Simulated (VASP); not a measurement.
# CsBi2 (Fd-3m) in VASP: a series of runs

The runs below take CsBi2 through single point, with r2SCAN+D3(BJ).

Program: VASP 6.6.1. These are calculated values, not measurements. Logs are shortened: lines on timing, memory, paths and dates and some standing lists are left out, and cuts for length are marked.

## 1. The cell of the first run

Symmetry: Fd-3m, No. 227, cubic system. The conventional cell has a = 9.759 Å, b = 9.759 Å, c = 9.759 Å, α = 90.00°, β = 90.00°, γ = 90.00°. Cs (site symmetry -43m) has 12 Bi at 4.05 Å and 4 Cs at 4.23 Å within 5.3 Å. Bi (site symmetry -3m) has 6 Bi at 3.45 Å and 6 Cs at 4.05 Å within 4.5 Å.

## 2. Single point, r2SCAN+D3(BJ)

The input, POSCAR:

```
CsBi2
1.0
    0.0000000000      4.8795882500      4.8795882500
    4.8795882500      0.0000000000      4.8795882500
    4.8795882500      4.8795882500      0.0000000000
Cs Bi
2 4
Direct
    0.5000000000      0.5000000000      0.5000000000
    0.7500000000      0.7500000000      0.7500000000
    0.6250000000      0.1250000000      0.1250000000
    0.1250000000      0.1250000000      0.1250000000
    0.1250000000      0.1250000000      0.6250000000
    0.1250000000      0.6250000000      0.1250000000
```

The input, INCAR.step1:

```
SYSTEM = CsBi2
PREC = Accurate ; ENCUT = 520
ISMEAR = 0 ; SIGMA = 0.15
LREAL = .False. ; LASPH = .True.
NELM = 80 ; NBANDS = 48
GGA = PE ; ALGO = Normal
EDIFF = 1E-4 ; LWAVE = .True.
LCHARG = .False.
```

The input, INCAR.step2:

```
SYSTEM = CsBi2
PREC = Accurate ; ENCUT = 520
EDIFF = 1E-7 ; ISMEAR = 0
SIGMA = 0.15 ; LREAL = .False.
LASPH = .True. ; NELM = 80
ALGO = Normal ; ISIF = 2
LWAVE = .False. ; LCHARG = .True.
METAGGA = R2SCAN ; LMIXTAU = .True.
IVDW = 12 ; VDW_S6 = 1.0
VDW_S8 = 0.78981345 ; VDW_A1 = 0.49484001
VDW_A2 = 5.73083694 ; LELF = .True.
LVHAR = .True. ; NBANDS = 48
ISTART = 1
```

The input, KPOINTS:

```
regular mesh
0
Gamma
  4 4 4
  0 0 0
```

Potentials or basis: VASP PAW PBE potentials, release 64 (Cs_sv, Bi_d).

Run with:

```bash
$ cat potpaw_PBE.64/Cs_sv/POTCAR potpaw_PBE.64/Bi_d/POTCAR > POTCAR
$ cp INCAR.step1 INCAR
$ mpirun -np 1 vasp_std > vasp.out
$ cp INCAR.step2 INCAR
$ mpirun -np 1 vasp_std > vasp.out
```

OUTCAR:

```text
SYSTEM = CsBi2
   PREC = Accurate
   ENCUT = 520
   EDIFF = 1E-7
   ISMEAR = 0
   LREAL = .False.
   LASPH = .True.
   NELM = 80
   ISIF = 2
   METAGGA = R2SCAN
   IVDW = 12
   ISTART = 1
 IVDW          = 12

 ion  position               nearest neighbor table
   1  0.500  0.500  0.500-
   2  0.750  0.750  0.750-
   3  0.625  0.125  0.125-   4 3.45   5 3.45   6 3.45   4 3.45   5 3.45   6 3.45
   4  0.125  0.125  0.125-   3 3.45   5 3.45   6 3.45   5 3.45   6 3.45   3 3.45
   5  0.125  0.125  0.625-   4 3.45   3 3.45   4 3.45   6 3.45   6 3.45   3 3.45
   6  0.125  0.625  0.125-   4 3.45   5 3.45   3 3.45   4 3.45   5 3.45   3 3.45

  LATTYP: Found a face centered cubic cell.
 ALAT       =     9.7591765000

  Lattice vectors:

 A1 = (   0.0000000000,   4.8795882500,   4.8795882500)
 A2 = (   4.8795882500,   0.0000000000,   4.8795882500)
 A3 = (   4.8795882500,   4.8795882500,   0.0000000000)

Analysis of symmetry for initial positions (statically):
[... 6 lines left out ...]

 Subroutine GETGRP returns: Found 48 space group operations
 (whereof 24 operations were pure point group operations)
 out of a pool of 48 trial point group operations.

The static configuration has the point symmetry T_d .
 The point group associated with its full space group is O_h .

Analysis of symmetry for dynamics (positions and initial velocities):
[... 6 lines left out ...]

 Subroutine GETGRP returns: Found 48 space group operations
 (whereof 24 operations were pure point group operations)
 out of a pool of 48 trial point group operations.

The dynamic configuration has the point symmetry T_d .
 The point group associated with its full space group is O_h .

 Subroutine INISYM returns: Found 48 space group operations
 (whereof 24 operations are pure point group operations),
 and found     1 'primitive' translations

----------------------------------------------------------------------------------------

                                     Primitive cell

  volume of cell :     232.3697

  direct lattice vectors                    reciprocal lattice vectors
     0.000000000  4.879588250  4.879588250    -0.102467662  0.102467662  0.102467662
     4.879588250  0.000000000  4.879588250     0.102467662 -0.102467662  0.102467662
     4.879588250  4.879588250  0.000000000     0.102467662  0.102467662 -0.102467662

  length of vectors
     6.900779882  6.900779882  6.900779882     0.177479197  0.177479197  0.177479197

  position of ions in fractional coordinates (direct lattice)
     0.500000000  0.500000000  0.500000000
     0.750000000  0.750000000  0.750000000
     0.625000000  0.125000000  0.125000000
     0.125000000  0.125000000  0.125000000
     0.125000000  0.125000000  0.625000000
     0.125000000  0.625000000  0.125000000

  ion indices of the primitive-cell ions
   primitive index   ion index
                 1           1
                 2           2
                 3           3
                 4           4
                 5           5
                 6           6

----------------------------------------------------------------------------------------

 KPOINTS: regular mesh

Automatic generation of k-mesh.
 Grid dimensions read from file:
 generate k-points for:    4    4    4

 Generating k-lattice:

  Cartesian coordinates                     Fractional coordinates (reciprocal lattice)
    -0.025616916  0.025616916  0.025616916     0.250000000  0.000000000  0.000000000
     0.025616916 -0.025616916  0.025616916     0.000000000  0.250000000  0.000000000
     0.025616916  0.025616916 -0.025616916     0.000000000  0.000000000  0.250000000

  Length of vectors
     0.044369799  0.044369799  0.044369799

  Shift w.r.t. Gamma in fractional coordinates (k-lattice)
     0.000000000  0.000000000  0.000000000

 Subroutine IBZKPT returns following result:
 ===========================================

 Found      8 irreducible k-points:

 Following reciprocal coordinates:
            Coordinates               Weight
  0.000000  0.000000  0.000000      1.000000
  0.250000  0.000000  0.000000      8.000000
  0.500000  0.000000  0.000000      4.000000
  0.250000  0.250000  0.000000      6.000000
  0.500000  0.250000  0.000000     24.000000
 -0.250000  0.250000  0.000000     12.000000
  0.500000  0.500000  0.000000      3.000000
 -0.250000  0.500000  0.250000      6.000000
   k-points           NKPTS =      8   k-points in BZ     NKDIM =      8   number of bands    NBANDS=     48
   number of dos      NEDOS =    301   number of ions     NIONS =      6
   total plane-waves  NPLWV = 157464
   dimension x,y,z NGX =    54 NGY =   54 NGZ =   54
   dimension x,y,z NGXF=   108 NGYF=  108 NGZF=  108
   ions per type =               2   4
   NGX,Y,Z   is equivalent  to a cutoff of  13.01, 13.01, 13.01 a.u.
   NGXF,Y,Z  is equivalent  to a cutoff of  26.02, 26.02, 26.02 a.u.
 SYSTEM =  CsBi2
   PREC   = accura    normal or accurate (medium, high low for compatibility)
   ISTART =      1    job   : 0-new  1-cont  2-samecut
   ICHARG =      0    charge: 1-file 2-atom 10-const
   ISPIN  =      1    spin polarized calculation?
   LNONCOLLINEAR =      F non collinear calculations
   LSORBIT =      F    spin-orbit coupling
   LASPH  =      T    aspherical Exc in radial PAW
   ENCUT  =  520.0 eV  38.22 Ry    6.18 a.u.  12.83 12.83 12.83*2*pi/ulx,y,z
   NELM   =     80;   NELMIN=  2; NELMDL=  0     # of ELM steps
   EDIFF  = 0.1E-06   stopping-criterion for ELM
   LREAL  =      F    real-space projection
   EDIFFG = 0.1E-05   stopping-criterion for IOM
   NSW    =      0    number of steps for IOM
   IBRION =     -1    ionic relax: 0-MD 1-quasi-New 2-CG
   NFREE  =      0    steps in history (QN), initial steepest desc. (CG)
   ISIF   =      2    stress and relaxation
   ISYM   =      2    0-nonsym 1-usesym 2-fastsym
   POTIM  = 0.5000    time-step for ionic-motion
   TEBEG  =    0.0;   TEEND  =   0.0 temperature during run
   PSTRESS=    0.0 pullay stress
   NELECT =      78.0000    total number of electrons
   NUPDOWN=      -1.0000    fix difference up-down
   EMIN   =  10.00;   EMAX   =-10.00  energy-range for DOS
   EFERMI =   0.00;   METHOD = LEGACY
   ISMEAR =     0;   SIGMA  =   0.15  broadening in eV -4-tet -1-fermi 0-gaus
   EFERMI_NEDOS =   21; number of points for ismear=-14 and -15
   IALGO  =     38    algorithm
   IMIX   =      4    mixing-type and parameters
     AMIX     =   0.40;   BMIX     =  1.00
     AMIX_MAG =   1.60;   BMIX_MAG =  1.00
  volume/ion in A,a.u.               =      38.73       261.35
  Fermi-wavevector in a.u.,A,eV,Ry     =   1.137749  2.150034 17.612376  1.294473
  Thomas-Fermi vector in A             =   2.274454
   LORBIT       =      0    0 simple, 1 ext, 2 COOP (PROOUT), +10 PAW based schemes
   METAGGA = R2SCAN    functional components
   LHFCALC =     F    Hartree Fock is set to
   AEXX    =    0.0000 exact exchange contribution
   IVDW    =    12    specifies the selected vdW correction
   LEPSILON=     F    determine dielectric tensor
   LRPA    =     F    only Hartree local field effects (RPA)
 non-spin polarized calculation
 Gauss-broadening in eV      SIGMA  =   0.15
  energy-cutoff  :      520.00
  volume of cell :      232.37
 maximum number of plane-waves:      6314
 NGX is ok and might be reduce to    54
   NGX = 25   NGY = 25   NGZ = 25

 number of electron      78.0000022 magnetization

 Free energy of the ion-electron system (eV)
  ---------------------------------------------------
  ext. energy  EPLUGINS =         0.00000000
  ---------------------------------------------------
  free energy    TOTEN  =      -286.19175722 eV

  energy without entropy =     -286.10098882  energy(sigma->0) =     -286.14637302

 E-fermi :   4.3348     XC(G=0):  -9.6596

 val. band max:        4.3330383238   @ k =  -0.2500   0.5000   0.2500
 cond. band min:       4.3392453488   @ k =   0.5000   0.5000   0.0000
 fundamental gap:      0.0062070250
 Fermi energy:         4.3348126788

 k-point     1 :       0.0000    0.0000    0.0000
  band No.  band energies     occupation
      1     -18.5793      2.00000
      2     -18.5055      2.00000
      3     -18.5055      2.00000
      4     -18.5055      2.00000
      5     -18.4951      2.00000
      6     -18.4951      2.00000
[... 40 lines left out ...]
     47       8.8979      0.00000
     48       8.8979      0.00000

 k-point     2 :       0.2500    0.0000    0.0000
  band No.  band energies     occupation
      1     -18.5602      2.00000
      2     -18.4992      2.00000
      3     -18.4992      2.00000
      4     -18.4975      2.00000
      5     -18.4717      2.00000
      6     -18.4717      2.00000
[... 40 lines left out ...]
     47       9.0786      0.00000
     48       9.0786      0.00000

 k-point     3 :       0.5000    0.0000    0.0000
  band No.  band energies     occupation
      1     -18.5421      2.00000
      2     -18.4970      2.00000
      3     -18.4970      2.00000
      4     -18.4628      2.00000
      5     -18.4436      2.00000
      6     -18.4091      2.00000
[... 40 lines left out ...]
     47       9.0098      0.00000
     48       9.1238      0.00000

 k-point     4 :       0.2500    0.2500    0.0000
  band No.  band energies     occupation
      1     -18.5518      2.00000
      2     -18.5049      2.00000
      3     -18.4885      2.00000
      4     -18.4805      2.00000
      5     -18.4805      2.00000
      6     -18.4641      2.00000
[... 40 lines left out ...]
     47       8.9984      0.00000
     48       8.9984      0.00000

 k-point     5 :       0.5000    0.2500    0.0000
  band No.  band energies     occupation
      1     -18.5259      2.00000
      2     -18.4924      2.00000
      3     -18.4837      2.00000
      4     -18.4712      2.00000
      5     -18.4448      2.00000
      6     -18.4290      2.00000
[... 40 lines left out ...]
     47       8.7968      0.00000
     48       8.8341      0.00000

 k-point     6 :      -0.2500    0.2500    0.0000
  band No.  band energies     occupation
      1     -18.5355      2.00000
      2     -18.4919      2.00000
      3     -18.4906      2.00000
      4     -18.4713      2.00000
      5     -18.4683      2.00000
      6     -18.4306      2.00000
[... 40 lines left out ...]
     47       8.9317      0.00000
     48       9.1519      0.00000

 k-point     7 :       0.5000    0.5000    0.0000
  band No.  band energies     occupation
      1     -18.5109      2.00000
      2     -18.5109      2.00000
      3     -18.4534      2.00000
      4     -18.4534      2.00000
      5     -18.4329      2.00000
      6     -18.4329      2.00000
[... 40 lines left out ...]
     47       8.9535      0.00000
     48       8.9535      0.00000

 k-point     8 :      -0.2500    0.5000    0.2500
  band No.  band energies     occupation
      1     -18.4959      2.00000
      2     -18.4959      2.00000
      3     -18.4803      2.00000
      4     -18.4803      2.00000
      5     -18.4239      2.00000
      6     -18.4239      2.00000
[... 40 lines left out ...]
     47       8.7764      0.00000
     48       8.7764      0.00000

------------------------ aborting loop because EDIFF is reached ----------------------------------------

 Edisp (eV)   -1.00249

 E8    (eV) :    -0.4293

  FORCE on cell =-STRESS in cart. coord.  units (eV):
  Direction    XX          YY          ZZ          XY          YZ          ZX
  --------------------------------------------------------------------------------------
  -------------------------------------------------------------------------------------
  Total      -0.58184    -0.58184    -0.58184    -0.00000     0.00000     0.00000
  in kB      -4.01178    -4.01178    -4.01178    -0.00000     0.00000     0.00000
  external pressure =       -4.01 kB  Pullay stress =        0.00 kB

 VOLUME and BASIS-vectors are now :
 -----------------------------------------------------------------------------
  energy-cutoff  :      520.00
  volume of cell :      232.37
      direct lattice vectors                 reciprocal lattice vectors
     0.000000000  4.879588250  4.879588250    -0.102467662  0.102467662  0.102467662
     4.879588250  0.000000000  4.879588250     0.102467662 -0.102467662  0.102467662
     4.879588250  4.879588250  0.000000000     0.102467662  0.102467662 -0.102467662

 POSITION                                       TOTAL-FORCE (eV/Angst)
 -----------------------------------------------------------------------------------
      4.87959      4.87959      4.87959        -0.000000     -0.000000     -0.000000
      7.31938      7.31938      7.31938         0.000000      0.000000      0.000000
      1.21990      3.65969      3.65969         0.000000      0.000000      0.000000
      1.21990      1.21990      1.21990         0.000000      0.000000      0.000000
      3.65969      3.65969      1.21990         0.000000      0.000000      0.000000
      3.65969      1.21990      3.65969         0.000000      0.000000      0.000000
 -----------------------------------------------------------------------------------
    total drift:                                0.000000      0.000000      0.000000

  FREE ENERGIE OF THE ION-ELECTRON SYSTEM (eV)
  ---------------------------------------------------
  free  energy   TOTEN  =      -287.1942469900 eV

  energy  without entropy=     -287.1034785863  energy(sigma->0) =     -287.14886279
```

Run time: 12 min. Hardware: 1 thread of Oxide Virtual Turin-like, shared host; peak memory 0.43 GiB.

Results:

| Property | Result |
| --- | --- |
| Free energy | -287.1942 eV |
| Pressure | -0.4 GPa |
| Band gap on the k mesh | zero (band 39 reaches 7.19 eV, above the bottom of band 40 at 4.20 eV) |
| Dispersion energy per atom | -0.167 eV |

Caveat: three body term missing; the PAW data sets were made with another functional, which shifts forces and pressure a little; spin-orbit coupling is left out, which moves the levels of the heavy elements; pairwise dispersion overbinds metals, which lowers pressure and volume.

## 3. Single point, r2SCAN+D3(BJ)

POSCAR is that of step 2.

The input, INCAR.step1:

```
ALGO = Normal
EDIFF = 1E-4
ENCUT = 520
GGA = PE
ISMEAR = 0
LASPH = True
LCHARG = False
LREAL = False
LWAVE = True
NBANDS = 48
NELM = 100
PREC = Accurate
SIGMA = 0.15
```

The input, INCAR.step2:

```
ALGO = Normal
EDIFF = 1E-6
ENCUT = 520
ISIF = 2
ISMEAR = 0
ISTART = 1
IVDW = 12
LASPH = True
LCHARG = False
LMIXTAU = True
LREAL = False
LWAVE = False
METAGGA = R2SCAN
NBANDS = 48
NELM = 100
PREC = Accurate
SIGMA = 0.15
VDW_A1 = 0.49484001
VDW_A2 = 5.73083694
VDW_S6 = 1.0
VDW_S8 = 0.78981345
```

The input, KPOINTS:

```
k-points
0
Gamma
  4 4 4
```

Potentials or basis: VASP PAW PBE potentials, release 64 (Cs_sv, Bi_d).

Run with:

```bash
$ cat potpaw_PBE.64/Cs_sv/POTCAR potpaw_PBE.64/Bi_d/POTCAR > POTCAR
$ cp INCAR.step1 INCAR
$ mpirun -np 1 vasp_std > vasp.out
$ cp INCAR.step2 INCAR
$ mpirun -np 1 vasp_std > vasp.out
```

It took 13 min on 1 thread of Oxide Virtual Turin-like, shared host; peak memory 0.42 GiB.

It converged, with:

- Free energy: -287.1942 eV
- Pressure: -0.4 GPa
- Band gap on the k mesh: zero (band 39 reaches 7.19 eV, above the bottom of band 40 at 4.20 eV)
- Dispersion energy per atom: -0.167 eV

Levels at points of the mesh, in eV from the Fermi level:
```
           k point  band 35  band 36  band 37  band 38  band 39  band 40  band 41  band 42
(0.00, 0.00, 0.00)    -2.46    -2.46    -1.87    -1.87     2.85     3.18     3.18     3.18
(0.50, 0.00, 0.00)    -1.99    -0.84    -0.34    -0.34     0.01     0.01     0.17     3.11
(0.50, 0.50, 0.00)    -0.35    -0.35    -0.29    -0.29    -0.14    -0.14     0.00     0.00
```

Caveat: three body term missing; the PAW data sets were made with another functional, which shifts forces and pressure a little; spin-orbit coupling is left out, which moves the levels of the heavy elements; pairwise dispersion overbinds metals, which lowers pressure and volume.
